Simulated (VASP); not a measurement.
# Cd3Ni (Pm-3m) in VASP: single point with PBEsol+D4

Aim: the single point of Cd3Ni with PBEsol+D4.

All numbers are computed with VASP 6.6.1; they aren't measurements. Logs are shortened: lines on timing, memory, paths and dates and some standing lists are left out, and cuts for length are marked.

## Step 1: The cell of the first run

The structure is cubic, space group Pm-3m (No. 221). The conventional cell has a = 4.180 Å, b = 4.180 Å, c = 4.180 Å, α = 90.00°, β = 90.00°, γ = 90.00°. Within 3.9 Å of Cd (site symmetry 4/mmm) lie 8 Cd at 2.96 Å and 4 Ni at 2.96 Å. Within 3.9 Å of Ni (site symmetry m-3m) lie 12 Cd at 2.96 Å.

## Step 2: Single point, PBEsol+D4, collinear spin, ferromagnetic start

The input, INCAR:

```
SYSTEM = Cd3Ni
PREC = Accurate ; ENCUT = 600
EDIFF = 1E-6 ; ISMEAR = -1
SIGMA = 0.1 ; LREAL = .False.
LASPH = .True. ; NELM = 200
ALGO = Normal ; ISIF = 2
LWAVE = .False. ; LCHARG = .False.
ISPIN = 2 ; MAGMOM = 0 0 0 1.5
LORBIT = 11 ; LMAXMIX = 4
GGA = PS ; IVDW = 13
NBANDS = 35 ; GGA_COMPAT = .False.
```

The input, KPOINTS:

```
regular mesh
0
Gamma
  5 5 5
  0 0 0
```

The input, POSCAR:

```
Cd3Ni
1.0
    4.1801100000      0.0000000000      0.0000000000
    0.0000000000      4.1801100000      0.0000000000
    0.0000000000      0.0000000000      4.1801100000
Cd Ni
3 1
Direct
    0.0000000000      0.5000000000      0.5000000000
    0.5000000000      0.0000000000      0.5000000000
    0.5000000000      0.5000000000      0.0000000000
    0.0000000000      0.0000000000      0.0000000000
```

Potentials or basis: VASP PAW PBE potentials, release 64 (Cd, Ni).

Run with:

```sh
cat potpaw_PBE.64/Cd/POTCAR potpaw_PBE.64/Ni/POTCAR > POTCAR
mpirun -np 1 vasp_std > vasp.out
```

OUTCAR:

```text
SYSTEM = Cd3Ni
   PREC = Accurate
   ENCUT = 600
   EDIFF = 1E-6
   ISMEAR = -1
   LREAL = .False.
   LASPH = .True.
   NELM = 200
   ISIF = 2
   ISPIN = 2
   LORBIT = 11
   GGA = PS
   IVDW = 13

 ion  position               nearest neighbor table
   1  0.000  0.500  0.500-   2 2.96   3 2.96   4 2.96   3 2.96   4 2.96   2 2.96   4 2.96   4 2.96
                             2 2.96   3 2.96   3 2.96   2 2.96
   2  0.500  0.000  0.500-   1 2.96   3 2.96   4 2.96   3 2.96   4 2.96   1 2.96   3 2.96   3 2.96
                             1 2.96   4 2.96   4 2.96   1 2.96
   3  0.500  0.500  0.000-   1 2.96   2 2.96   4 2.96   1 2.96   2 2.96   2 2.96   4 2.96   2 2.96
                             1 2.96   4 2.96   1 2.96   4 2.96
   4  0.000  0.000  0.000-   1 2.96   2 2.96   3 2.96   1 2.96   2 2.96   1 2.96   3 2.96   1 2.96
                             2 2.96   3 2.96   2 2.96   3 2.96

  LATTYP: Found a simple cubic cell.
 ALAT       =     4.1801100000

  Lattice vectors:

 A1 = (   4.1801100000,   0.0000000000,   0.0000000000)
 A2 = (   0.0000000000,   4.1801100000,   0.0000000000)
 A3 = (   0.0000000000,   0.0000000000,   4.1801100000)

Analysis of symmetry for initial positions (statically):
=====================================================================
 Subroutine PRICEL returns:
 Original cell was already a primitive cell.

 Routine SETGRP: Setting up the symmetry group for a
 simple cubic supercell.

 Subroutine GETGRP returns: Found 48 space group operations
 (whereof 48 operations were pure point group operations)
 out of a pool of 48 trial point group operations.

The static configuration has the point symmetry O_h .

Analysis of symmetry for dynamics (positions and initial velocities):
=====================================================================
 Subroutine PRICEL returns:
 Original cell was already a primitive cell.

 Routine SETGRP: Setting up the symmetry group for a
 simple cubic supercell.

 Subroutine GETGRP returns: Found 48 space group operations
 (whereof 48 operations were pure point group operations)
 out of a pool of 48 trial point group operations.

The dynamic configuration has the point symmetry O_h .

Analysis of structural, dynamic, and magnetic symmetry:
=====================================================================
 Subroutine PRICEL returns:
 Original cell was already a primitive cell.

 Routine SETGRP: Setting up the symmetry group for a
 simple cubic supercell.

 Subroutine GETGRP returns: Found 48 space group operations
 (whereof 48 operations were pure point group operations)
 out of a pool of 48 trial point group operations.

[... 118 lines left out ...]
   LEPSILON=     F    determine dielectric tensor
   LRPA    =     F    only Hartree local field effects (RPA)
 spin polarized calculation
  energy-cutoff  :      600.00
  volume of cell :       73.04
 maximum number of plane-waves:      2469
 NGX is ok and might be reduce to    36
   NGX = 17   NGY = 17   NGZ = 17

 number of electron      46.0000002 magnetization      -0.0049814

 number of electron      46.0000002 magnetization       0.0007231

 Free energy of the ion-electron system (eV)
  ---------------------------------------------------
  ext. energy  EPLUGINS =         0.00000000
  ---------------------------------------------------
  free energy    TOTEN  =        -9.43507421 eV

  energy without entropy =       -9.37688880  energy(sigma->0) =       -9.40598151

 E-fermi :   3.7812     XC(G=0): -11.7735

 val. band max:        3.5282195280   @ k =   0.4000   0.4000   0.0000
 cond. band min:       3.8542763105   @ k =   0.4000   0.2000   0.0000
 fundamental gap:      0.3260567825
 Fermi energy:         3.7812403709

 spin component 1

 k-point     1 :       0.0000    0.0000    0.0000
  band No.  band energies     occupation
      1      -6.4039      1.00000
      2      -6.0461      1.00000
      3      -6.0461      1.00000
      4      -6.0461      1.00000
      5      -5.6472      1.00000
      6      -5.6472      1.00000
[... 369 lines left out ...]
     34      17.8414      0.00000
     35      18.1684      0.00000
 Fermi energy:         3.7812403709

 spin component 2

 k-point     1 :       0.0000    0.0000    0.0000
  band No.  band energies     occupation
      1      -6.4040      1.00000
      2      -6.0462      1.00000
      3      -6.0462      1.00000
      4      -6.0462      1.00000
      5      -5.6473      1.00000
      6      -5.6473      1.00000
[... 369 lines left out ...]
     34      17.8413      0.00000
     35      18.1795      0.00000

------------------------ aborting loop because EDIFF is reached ----------------------------------------

  DFT-D4 for vdW energy calculation

  Edisp (eV):   -0.99180

  FORCE on cell =-STRESS in cart. coord.  units (eV):
  Direction    XX          YY          ZZ          XY          YZ          ZX
  --------------------------------------------------------------------------------------
  -------------------------------------------------------------------------------------
  Total      -2.93986    -2.93986    -2.93986    -0.00000     0.00000    -0.00000
  in kB     -64.48724   -64.48724   -64.48724    -0.00000     0.00000    -0.00000
  external pressure =      -64.49 kB  Pullay stress =        0.00 kB

 VOLUME and BASIS-vectors are now :
 -----------------------------------------------------------------------------
  energy-cutoff  :      600.00
  volume of cell :       73.04
      direct lattice vectors                 reciprocal lattice vectors
     4.180110000  0.000000000  0.000000000     0.239228154  0.000000000  0.000000000
     0.000000000  4.180110000  0.000000000     0.000000000  0.239228154  0.000000000
     0.000000000  0.000000000  4.180110000     0.000000000  0.000000000  0.239228154

 POSITION                                       TOTAL-FORCE (eV/Angst)
 -----------------------------------------------------------------------------------
      0.00000      2.09005      2.09005         0.000000      0.000000      0.000000
      2.09005      0.00000      2.09005         0.000000      0.000000      0.000000
      2.09005      2.09005      0.00000         0.000000      0.000000      0.000000
      0.00000      0.00000      0.00000         0.000000      0.000000      0.000000
 -----------------------------------------------------------------------------------
    total drift:                                0.000000      0.000000      0.000000

  FREE ENERGIE OF THE ION-ELECTRON SYSTEM (eV)
  ---------------------------------------------------
  free  energy   TOTEN  =       -10.4268692287 eV

  energy  without entropy=      -10.3686838181  energy(sigma->0) =      -10.39777652

 total charge

# of ion       s       p       d       tot
------------------------------------------
    1        0.508   0.360   9.479  10.347
    2        0.508   0.360   9.479  10.347
    3        0.508   0.360   9.479  10.347
    4        0.343   0.245   8.424   9.012
--------------------------------------------------
tot          1.866   1.325  36.861  40.052

 magnetization (x)

# of ion       s       p       d       tot
------------------------------------------
    1       -0.000  -0.000  -0.000  -0.000
    2       -0.000  -0.000  -0.000  -0.000
    3       -0.000  -0.000  -0.000  -0.000
    4        0.000   0.000   0.000   0.000
--------------------------------------------------
tot          0.000  -0.000   0.000   0.000
```

OSZICAR:

```text
N       E                     dE             d eps       ncg     rms          rms(c)
DAV:   1     0.422019422948E+03    0.42202E+03   -0.24186E+04  1400   0.159E+03
DAV:   2     0.743333818291E+01   -0.41459E+03   -0.38792E+03  1406   0.396E+02
DAV:   3    -0.986092375709E+01   -0.17294E+02   -0.16878E+02  1586   0.966E+01
DAV:   4    -0.100605899651E+02   -0.19967E+00   -0.19932E+00  1529   0.922E+00
DAV:   5    -0.100646225562E+02   -0.40326E-02   -0.40324E-02  1591   0.135E+00    0.107E+01
DAV:   6    -0.114173534091E+02   -0.13527E+01   -0.17323E+01  1585   0.307E+01    0.132E+01
DAV:   7    -0.944173290460E+01    0.19756E+01   -0.62822E+00  1757   0.249E+01    0.545E+00
DAV:   8    -0.946613226291E+01   -0.24399E-01   -0.43164E-01  1704   0.352E+00    0.352E+00
DAV:   9    -0.945368220977E+01    0.12450E-01   -0.46267E-01  1772   0.454E+00    0.176E+00
DAV:  10    -0.943608591124E+01    0.17596E-01   -0.56736E-02  1876   0.157E+00    0.425E-01
DAV:  11    -0.943507606481E+01    0.10098E-02   -0.87368E-03  1951   0.531E-01    0.159E-01
DAV:  12    -0.943507062590E+01    0.54389E-05   -0.44123E-04  1728   0.140E-01    0.664E-02
DAV:  13    -0.943507400801E+01   -0.33821E-05   -0.43199E-05  1698   0.429E-02    0.224E-02
DAV:  14    -0.943507421056E+01   -0.20255E-06   -0.69263E-06  1458   0.193E-02
   1 F= -.10426869E+02 E0= -.10397777E+02  d E =-.581854E-01  mag=     0.0001
```

stdout:

```text
POSCAR found type information on POSCAR CdNi
 POSCAR found :  2 types and       4 ions
 scaLAPACK will be used
 -----------------------------------------------------------------------------
|                                                                             |
|                                                                             |
|     You enforced a specific xc type in the INCAR file but a different       |
|     I HOPE YOU KNOW WHAT YOU ARE DOING!                                     |
|                                                                             |
 -----------------------------------------------------------------------------

 LDA part: xc-table for (Slater+PW92), standard interpolation
 POSCAR, INCAR and KPOINTS ok, starting setup
 FFT: planning ... GRIDC
 FFT: planning ... GRID_SOFT
 FFT: planning ... GRID
 WAVECAR not read
 entering main loop
```

Run time: 53 s. Hardware: 1 thread of Intel Xeon Platinum 8259CL at 2.50GHz (Skylake/Cascade Lake), shared host; peak memory 0.26 GiB.

Results:

```yaml
Free_energy: -10.4269 eV
Pressure: -6.4 GPa
Band_gap_on_the_k_mesh: zero (filled and empty bands overlap)
Net_moment: 0.00 μB per cell
Valence_electrons_inside_the_program's_atomic_spheres: Cd 10.35; Ni 9.01
Dispersion_energy_per_atom: -0.248 eV
```

Caveat: the cell stands under tension; the PAW data sets were made with another functional, which shifts forces and pressure a little.
